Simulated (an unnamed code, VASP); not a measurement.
# Cross-check of C213N2 (H3 (N-V-N) centre in diamond) between VASP and the unnamed code

One calculation is typed for both programs; each brings its own data sets. How far apart do they land? The cell is taken from a series of runs on this material, whose earlier steps may have relaxed, scaled, displaced or heated it; both programs get it as it stands.

Main program and level: unnamed code; plane waves, with VASP 6.6.1 beside it; PBE.

## Step 1: The structure

The cell holds 215 atoms: 213 C and 2 N. Its edges and angles: a = 10.715 Å, b = 10.715 Å, c = 10.715 Å, α = 90.0°, β = 90.0°, γ = 90.0°. It derives from C (C (Fd-3m)). Nearest the centre at fractional (0.444, 0.500, 0.500): N214 at 1.43 Å, N215 at 1.43 Å, C109 at 2.03 Å, C108 at 2.03 Å, C111 at 2.14 Å, C105 at 2.14 Å, C126 at 2.14 Å, C106 at 2.14 Å.

## Step 2: VASP: single point, PBE

A single point takes one fixed geometry, so differences don't come from the geometry; what else differs is listed under the comparison.

Lines of VASP's logs that name or quote its potential files are left out.

INCAR

```
SYSTEM = C213N2
PREC = Accurate
ENCUT = 520
EDIFF = 1E-06
NELM = 200
ISMEAR = -1
SIGMA = 0.01
LREAL = Auto
ALGO = Normal
GGA = PE
NBANDS = 581
ISPIN = 2
MAGMOM = 0 0 0 0 0 0 0 0 0 0 0 0 0 0 0 0 0 0 0 0 0 0 0 0 0 0 0 0 0 0 0 0 0 0 0 0 0 0 0 0 0 0 0 0 0 0 0 0 0 0 0 0 0 0 0 0 0 0 0 0 0 0 0 0 0 0 0 0 0 0 0 0 0 0 0 0 0 0 0 0 0 0 0 0 0 0 0 0 0 0 0 0 0 0 0 0 0 0 0 0 0 0 0 0 0 0 0 0 0 0 0 0 0 0 0 0 0 0 0 0 0 0 0 0 0 0 0 0 0 0 0 0 0 0 0 0 0 0 0 0 0 0 0 0 0 0 0 0 0 0 0 0 0 0 0 0 0 0 0 0 0 0 0 0 0 0 0 0 0 0 0 0 0 0 0 0 0 0 0 0 0 0 0 0 0 0 0 0 0 0 0 0 0 0 0 0 0 0 0 0 0 0 0 0 0 0 0 0 0 0 0 0 0 0 0
LORBIT = 11
LWAVE = .FALSE.
LCHARG = .FALSE.
ISIF = 2
NUPDOWN = 0
LASPH = .TRUE.
GGA_COMPAT = .FALSE.
```

POSCAR

```
C213N2
1.0
   10.7147452545      0.0000000000      0.0000000000
    0.0000000000     10.7147452545      0.0000000000
    0.0000000000      0.0000000000     10.7147452545
C N
213 2
Direct
    0.9998500000      0.0002400000      0.1666000000
    0.9998600000      0.1666600000      0.0001800000
[... 13 atom lines left out ...]
    0.2484800000      0.2488200000      0.5839800000
[... 15 atom lines left out ...]
    0.2484800000      0.5840400000      0.2487600000
[... 2 atom lines left out ...]
    0.1677700000      0.3341600000      0.3341000000
    0.1665200000      0.5000000000      0.4999400000
[... 2 atom lines left out ...]
    0.2515800000      0.4185800000      0.4185200000
    0.2515800000      0.5814100000      0.5813500000
[... 2 atom lines left out ...]
    0.1657100000      0.3326600000      0.6672800000
[... 3 atom lines left out ...]
    0.2484800000      0.4159500000      0.7511100000
[... 11 atom lines left out ...]
    0.1657200000      0.6673400000      0.3326000000
[... 3 atom lines left out ...]
    0.2484800000      0.7511700000      0.4158900000
[... 3 atom lines left out ...]
    0.1677700000      0.6658400000      0.6657700000
[... 12 atom lines left out ...]
    0.5836900000      0.2516600000      0.2515900000
[... 3 atom lines left out ...]
    0.4999700000      0.1673300000      0.5004600000
[... 1 atom line left out ...]
    0.4172400000      0.2524300000      0.4193000000
[... 1 atom line left out ...]
    0.5820100000      0.2514000000      0.5831400000
[... 5 atom lines left out ...]
    0.4161200000      0.2485700000      0.7513600000
[... 5 atom lines left out ...]
    0.4999700000      0.5005300000      0.1672700000
    0.4172300000      0.4193600000      0.2523700000
[... 2 atom lines left out ...]
    0.5820100000      0.5832000000      0.2513300000
    0.3330500000      0.3337900000      0.5043700000
    0.3330500000      0.5044400000      0.3337300000
    0.5000700000      0.3388300000      0.3387600000
    0.5927500000      0.4165300000      0.4164700000
    0.5927500000      0.5834600000      0.5834000000
[... 1 atom line left out ...]
    0.3330500000      0.4955700000      0.6661500000
    0.4960000000      0.3331700000      0.6667700000
    0.4999700000      0.4994700000      0.8326000000
[... 1 atom line left out ...]
    0.4172300000      0.5806300000      0.7475000000
    0.5820100000      0.4168000000      0.7485400000
[... 5 atom lines left out ...]
    0.4161200000      0.7514200000      0.2485100000
[... 3 atom lines left out ...]
    0.3330500000      0.6662100000      0.4955100000
[... 1 atom line left out ...]
    0.4960000000      0.6668400000      0.3331000000
    0.4999700000      0.8326700000      0.4994100000
    0.4172400000      0.7475600000      0.5805700000
[... 1 atom line left out ...]
    0.5820100000      0.7486000000      0.4167300000
[... 3 atom lines left out ...]
    0.5000700000      0.6611700000      0.6611100000
[... 3 atom lines left out ...]
    0.5836900000      0.7483400000      0.7482800000
[... 33 atom lines left out ...]
    0.6672500000      0.3349200000      0.5007600000
    0.6672400000      0.5008200000      0.3348600000
[... 2 atom lines left out ...]
    0.7516900000      0.4161100000      0.5838300000
    0.7516900000      0.5839000000      0.4160400000
[... 3 atom lines left out ...]
    0.6672400000      0.4991800000      0.6650100000
[... 14 atom lines left out ...]
    0.6672400000      0.6650700000      0.4991200000
[... 15 atom lines left out ...]
    0.4091800000      0.4091100000      0.5908300000
    0.4091900000      0.5908800000      0.4090500000
```

KPOINTS

```
Automatic mesh
0
Gamma
1 1 1
0 0 0
```

PAW data sets: C and N (PBE family, release 64).

Started as:

```sh
export OMP_NUM_THREADS=3
mpirun -np 1 vasp_gam
```

Numbers of over 12 decimals in the logs are rounded to 6 here.

Log:

```text
[banner, memory and clock lines left out]
running    1 mpi-ranks, on    1 nodes
[...]
Offloading initialized ...    1 GPUs detected
[...]
LDA part: xc-table for (Slater+PW92), standard interpolation
 POSCAR, INCAR and KPOINTS ok, starting setup
[...]
entering main loop
       N       E                     dE             d eps       ncg     rms          rms(c)
DAV:   1     0.615504796514E+04    0.61550E+04   -0.52547E+05  2332   0.155E+03
DAV:   2    -0.141922918511E+04   -0.75743E+04   -0.70921E+04  3046   0.354E+02
DAV:   3    -0.199988522474E+04   -0.58066E+03   -0.57419E+03  2920   0.936E+01
DAV:   4    -0.201401514373E+04   -0.14130E+02   -0.14060E+02  2928   0.157E+01
[...]
DAV:  14    -0.194651025726E+04   -0.18744E-04   -0.64477E-05  2928   0.121E-02    0.769E-03
DAV:  15    -0.194651025602E+04    0.12487E-05   -0.10894E-05  2816   0.442E-03    0.588E-03
DAV:  16    -0.194651025571E+04    0.31080E-06   -0.87892E-07  1888   0.131E-03
   1 F= -.19465103E+04 E0= -.19465103E+04  d E =-.199051E-14  mag=    -0.0000
```

Parts of OUTCAR (step 2):

```text
 magnetization (x)
# of ion       s       p       d       tot
------------------------------------------
    1       -0.000  -0.000   0.000  -0.000
    2       -0.000  -0.000   0.000  -0.000
    3       -0.000  -0.000   0.000  -0.000
    4        0.000  -0.000   0.000  -0.000
    5        0.000   0.000   0.000   0.000
    6       -0.000   0.000   0.000   0.000
[...]
213       -0.000  -0.000   0.000  -0.000
  214        0.000   0.000   0.000   0.000
  215        0.000  -0.000   0.000   0.000
--------------------------------------------------
tot         -0.000  -0.000   0.000  -0.000
```

The run ends at a pressure of 0.42 GPa, with forces up to 0.031 eV/Å.

[end of part 1 of 2]

[Lines on the potential files, build, host, timing and source positions are cut from VASP's logs without a mark.]

[Logs are printed without paths, hosts, clocks, repeated set-up lines and the standing remarks that a program may print on its own settings, such as how far it seeks lower states.]

[Hosts, paths, dates, database ids (printed as entryN), source tags and the programs' standing remarks are cut or masked in the printed files.]

[VASP runs that did not converge can be left out without a line of their own.]
